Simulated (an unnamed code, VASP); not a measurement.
# Cross-check of TaS2 between VASP and the unnamed code

Wanted: the spread between two codes on one cell, functional and k mesh. The two relaxations start from unlike cells of this crystal (the structure described is the unnamed code's start), so only their ends are compared.

Calculated with the unnamed code; plane waves, with VASP 6.6.1 beside it; BLYP.

**1. The structure**

The structure is hexagonal, space group P6_3/mmc (No. 194). Conventional cell: a = 3.314 Å, b = 3.314 Å, c = 12.097 Å, α = 90.00°, β = 90.00°, γ = 120.00°. Ta has 6 S at 2.47 Å nearest. Nearest to S lie 3 Ta at 2.47 Å. Farther neighbours and most contacts between anions are not listed.

**2. VASP: relaxation of cell and atoms, BLYP**

The relaxed volume is the usual yardstick between codes: in a stiff, nearly cubic crystal its relative difference is about their pressure difference at one cell divided by the bulk modulus.

Lines of VASP's logs that name or quote its potential files are left out.

The input, INCAR:

```
SYSTEM = TaS2
PREC = Accurate
ENCUT = 500
EDIFF = 1E-07
NELM = 120
ISMEAR = 1
SIGMA = 0.25
LREAL = .FALSE.
ALGO = Normal
GGA = B5
ALDAX = 1
AGGAX = 1
AGGAC = 1
ALDAC = 0
NBANDS = 29
LASPH = .TRUE.
LORBIT = 11
LWAVE = .FALSE.
LCHARG = .FALSE.
ISIF = 3
IBRION = 2
NSW = 80
EDIFFG = -0.005
GGA_COMPAT = .FALSE.
NELMIN = 4
KPAR = 2
```

The input, POSCAR:

```
TaS2
1.0
    3.4143803300      0.0000000000      0.0000000000
   -1.7071901650      2.9569398999      0.0000000000
    0.0000000000      0.0000000000     15.7120205435
Ta S
2 4
Direct
    0.0000000000      0.0000000000      0.2500000000
    0.0000000000      0.0000000000      0.7500000000
    0.3333333914      0.6666667828      0.1504329512
    0.6666666086      0.3333332172      0.6504329512
    0.3333333914      0.6666667828      0.3495670488
    0.6666666086      0.3333332172      0.8495670488
```

The input, KPOINTS:

```
Automatic mesh
0
Gamma
15 15 4
0 0 0
```

PAW data sets: Ta_pv and S (PBE family, release 64).

Started as:

```bash
$ mpirun -np 2 vasp_std
```

Numbers of over 12 decimals in the logs are rounded to 6 here.

What it wrote:

```text
[banner, memory and clock lines left out]
running    2 mpi-ranks, on    1 nodes
 distrk:  each k-point on    1 cores,    2 groups
 distr:  one band on    1 cores,    1 groups

 POSCAR found type information on POSCAR TaS
 POSCAR found :  2 types and       6 ions
|                                                                             |
|               ----> ADVICE to this user running VASP <----                  |
|                                                                             |
|     You enforced a specific xc type in the INCAR file but a different       |
|     [... a line on the potential file left out ...]
|     I HOPE YOU KNOW WHAT YOU ARE DOING!                                     |
|                                                                             |

 LDA part: xc-table for (Slater(with rela. corr.)+VWN5), standard interpolation
 POSCAR, INCAR and KPOINTS ok, starting setup
 FFT: planning ... GRIDC
 FFT: planning ... GRID_SOFT
 FFT: planning ... GRID
 WAVECAR not read
 entering main loop
       N       E                     dE             d eps       ncg     rms          rms(c)
DAV:   1     0.342006544449E+03    0.34201E+03   -0.22604E+04  5162   0.138E+03
DAV:   2    -0.217616992336E+02   -0.36377E+03   -0.35368E+03  5875   0.321E+02
DAV:   3    -0.451164417653E+02   -0.23355E+02   -0.23031E+02  5877   0.771E+01
DAV:   4    -0.457746401494E+02   -0.65820E+00   -0.65373E+00  6191   0.132E+01
DAV:   5    -0.457923784236E+02   -0.17738E-01   -0.17720E-01  6139   0.220E+00    0.235E+01
DAV:   6    -0.418623297722E+02    0.39300E+01   -0.19037E+01  5622   0.212E+01    0.136E+01
DAV:   7    -0.416879599615E+02    0.17437E+00   -0.19215E+00  5824   0.669E+00    0.524E+00
DAV:   8    -0.416726793375E+02    0.15281E-01   -0.29363E-01  5878   0.287E+00    0.114E+00
DAV:   9    -0.416707906767E+02    0.18887E-02   -0.24896E-02  6298   0.784E-01    0.729E-01
DAV:  10    -0.416697941941E+02    0.99648E-03   -0.94181E-03  6385   0.521E-01    0.131E-01
DAV:  11    -0.416696713570E+02    0.12284E-03   -0.22931E-03  6578   0.231E-01    0.546E-02
DAV:  12    -0.416696310263E+02    0.40331E-04   -0.48069E-04  6098   0.109E-01    0.521E-02
DAV:  13    -0.416696339452E+02   -0.29189E-05   -0.34775E-05  5975   0.345E-02    0.111E-02
DAV:  14    -0.416696319182E+02    0.20270E-05   -0.12683E-05  6232   0.182E-02    0.870E-03
DAV:  15    -0.416696316996E+02    0.21866E-06   -0.12911E-06  5788   0.709E-03    0.273E-03
DAV:  16    -0.416696317134E+02   -0.13799E-07   -0.18939E-07  4278   0.234E-03
   1 F= -.41669632E+02 E0= -.41661248E+02  d E =-.416696E+02
[... from here on, the cycles between the ionic steps are left out ...]
   2 F= -.41669662E+02 E0= -.41661310E+02  d E =-.304042E-04
   3 F= -.41669663E+02 E0= -.41661318E+02  d E =-.309958E-04
  17 F= -.41670846E+02 E0= -.41662552E+02  d E =-.813067E-03
  18 F= -.41671438E+02 E0= -.41663130E+02  d E =-.140523E-02
  19 F= -.41672039E+02 E0= -.41663697E+02  d E =-.200580E-02
  20 F= -.41672103E+02 E0= -.41663751E+02  d E =-.206984E-02
  21 F= -.41672089E+02 E0= -.41663714E+02  d E =-.205566E-02
  22 F= -.41672114E+02 E0= -.41663750E+02  d E =-.208134E-02
  23 F= -.41672152E+02 E0= -.41663771E+02  d E =-.372367E-04
 trial-energy change:   -0.000037  1 .order   -0.000065   -0.000192    0.000062
 step:   0.3886(harm=  0.4906)  dis= 0.00292  next Energy=   -41.672166 (dE=-0.515E-04)
 bond charge predicted
       N       E                     dE             d eps       ncg     rms          rms(c)
DAV:   1    -0.416723667253E+02   -0.21499E-03   -0.32129E-02  4698   0.863E-01    0.145E-01
DAV:   2    -0.416722259652E+02    0.14076E-03   -0.18709E-03  4738   0.251E-01    0.701E-02
DAV:   3    -0.416721988576E+02    0.27108E-04   -0.88651E-05  5754   0.495E-02    0.437E-02
DAV:   4    -0.416721739587E+02    0.24899E-04   -0.83420E-05  5281   0.338E-02    0.144E-02
DAV:   5    -0.416721701932E+02    0.37656E-05   -0.82966E-06  6675   0.165E-02    0.968E-03
DAV:   6    -0.416721691223E+02    0.10709E-05   -0.51633E-06  6146   0.988E-03    0.478E-03
DAV:   7    -0.416721684528E+02    0.66944E-06   -0.15766E-06  5441   0.504E-03    0.216E-03
DAV:   8    -0.416721683675E+02    0.85350E-07   -0.36353E-07  4643   0.266E-03
  24 F= -.41672168E+02 E0= -.41663794E+02  d E =-.539152E-04
 curvature:  -2.91 expect dE=-0.304E-04 dE for cont linesearch -0.709E-06
 trial: gam=-0.09238 g(F)=  0.344E-05 g(S)=  0.702E-05 ort = 0.381E-04 (trialstep = 0.597E+00)
 search vector abs. value=  0.542E-04
 reached required accuracy - stopping structural energy minimisation
```

Hardware: 2 MPI ranks of Intel Xeon Platinum 8488C (Sapphire Rapids), shared host.

OUTCAR, selected parts (step 2):

```text
ion  position               nearest neighbor table
   1  0.000  0.000  0.250-   3 2.52   5 2.52   3 2.52   5 2.52   3 2.52   5 2.52
   2  0.000  0.000  0.750-   4 2.52   6 2.52   4 2.52   6 2.52   4 2.52   6 2.52
   3  0.333  0.667  0.150-   1 2.52   1 2.52   1 2.52
   4  0.667  0.333  0.650-   2 2.52   2 2.52   2 2.52
   5  0.333  0.667  0.350-   1 2.52   1 2.52   1 2.52
   6  0.667  0.333  0.850-   2 2.52   2 2.52   2 2.52

  LATTYP: Found a hexagonal cell.
 ALAT       =     3.4143803300
 C/A-ratio  =     4.6017194996

 Subroutine GETGRP returns: Found 24 space group operations
 (whereof 12 operations were pure point group operations)

The static configuration has the point symmetry D_3d.
 The point group associated with its full space group is D_6h.

 Found     81 irreducible k-points:

   k-points           NKPTS =     81   k-points in BZ     NKDIM =     81   number of bands    NBANDS=     29

   dimension x,y,z NGX =    28 NGY =   28 NGZ =  120
   dimension x,y,z NGXF=    56 NGYF=   56 NGZF=  240

   ENCUT  =  500.0 eV  36.75 Ry    6.06 a.u.   6.23  6.23 28.65*2*pi/ulx,y,z

   NELECT =      46.0000    total number of electrons

 k-points in reciprocal lattice and weights: Automatic mesh
   0.00000000  0.00000000  0.00000000       0.001
   0.06666667  0.00000000  0.00000000       0.007
   0.13333333  0.00000000  0.00000000       0.007
   0.20000000  0.00000000  0.00000000       0.007
   0.26666667  0.00000000  0.00000000       0.007
   0.33333333  0.00000000  0.00000000       0.007
   0.40000000  0.00000000  0.00000000       0.007
   0.46666667  0.00000000  0.00000000       0.007
   0.06666667  0.06666667  0.00000000       0.007
[...]
0.33333333  0.26666667  0.50000000       0.013
   0.33333333  0.33333333  0.50000000       0.002

 average (electrostatic) potential at core
       1 -41.8618       2 -41.8618       3 -89.3219       4 -89.3219       5 -89.3219
       6 -89.3219

 E-fermi :   1.7232

 k-point     1 :       0.0000    0.0000    0.0000
  band No.  band energies     occupation
    ...
     18       0.2505      2.00000
     19       0.2506      2.00000
     20       0.2506      2.00000
     21       0.2506      2.00000
     22       0.3611      2.00000
     23       2.6924     -0.00000
     24       2.8303     -0.00000
     25       4.7097     -0.00000
     26       4.7097     -0.00000
     27       4.7110     -0.00000
    ...

 k-point     2 :       0.0667    0.0000    0.0000
  band No.  band energies     occupation
    ...
     18      -0.0876      2.00000
     19       0.1599      2.00000
     20       0.1601      2.00000
     21       0.4921      2.00000
     22       0.5882      2.00000
     23       2.6334     -0.00000
     24       2.7455     -0.00000
     25       4.6671     -0.00000
     26       4.6805     -0.00000
     27       4.6869     -0.00000
    ...

 k-point     3 :       0.1333    0.0000    0.0000
  band No.  band energies     occupation
    ...
     18      -0.5334      2.00000
     19      -0.0731      2.00000
     20      -0.0727      2.00000
     21       0.6027      2.00000
     22       0.6966      2.00000
     23       2.4273     -0.00050
     24       2.4855     -0.00014
     25       4.5220     -0.00000
     26       4.6478     -0.00000
     27       4.6708     -0.00000
    ...

  Total       -0.0104581     -0.0104581      0.0255895     -0.0000000     -0.0000000      0.0000000
  in kB       -0.0979938     -0.0979938      0.2397761     -0.0000000     -0.0000000      0.0000000
  external PRESSURE =       0.0145962 kB  Pullay stress =       0.0000000 kB

  energy-cutoff  :      500.00
  volume of cell :      170.99
      direct lattice vectors                 reciprocal lattice vectors
     3.414048243 -0.000000000 -0.000000000     0.292907402  0.169110179  0.000000000
    -1.707024122  2.956652304 -0.000000000     0.000000000  0.338220358  0.000000000
     0.000000000 -0.000000000 16.939319158     0.000000000  0.000000000  0.059034250

 POSITION                                       TOTAL-FORCE (eV/Angst)
 -----------------------------------------------------------------------------------
      0.00000     -0.00000      4.23483         0.000000     -0.000000      0.000000
      0.00000     -0.00000     12.70449         0.000000     -0.000000      0.000000
     -0.00000      1.97110      2.67039        -0.000000      0.000000     -0.004223
      1.70702      0.98555     11.14005         0.000000     -0.000000     -0.004223
     -0.00000      1.97110      5.79927         0.000000      0.000000      0.004223
      1.70702      0.98555     14.26893         0.000000     -0.000000      0.004223
 -----------------------------------------------------------------------------------
    total drift:                                0.000000     -0.000000     -0.000000

  FREE ENERGIE OF THE ION-ELECTRON SYSTEM (eV)
  ---------------------------------------------------
  free  energy   TOTEN  =       -41.6721683675 eV

  energy  without entropy=      -41.6470446247  energy(sigma->0) =      -41.66379379

 reached required accuracy - stopping structural energy minimisation

 total charge
# of ion       s       p       d       tot
------------------------------------------
    1        0.281   6.181   2.253   8.715
    2        0.281   6.181   2.253   8.715
    3        1.361   2.384   0.000   3.745
    4        1.361   2.384   0.000   3.745
    5        1.361   2.384   0.000   3.745
    6        1.361   2.384   0.000   3.745
--------------------------------------------------
tot          6.004  21.899   4.506  32.409

[... 3 further parts left out ...]
```

(Part 1 of 2 ends here.)

[Lines on the potential files, build, host, timing and source positions are cut from VASP's logs without a mark.]

[Logs are printed without paths, hosts, clocks, repeated set-up lines and the standing remarks that a program may print on its own settings, such as how far it seeks lower states.]

[Hosts, paths, dates, database ids (printed as entryN), source tags and the programs' standing remarks are cut or masked in the printed files.]

[VASP runs that did not converge can be left out without a line of their own.]
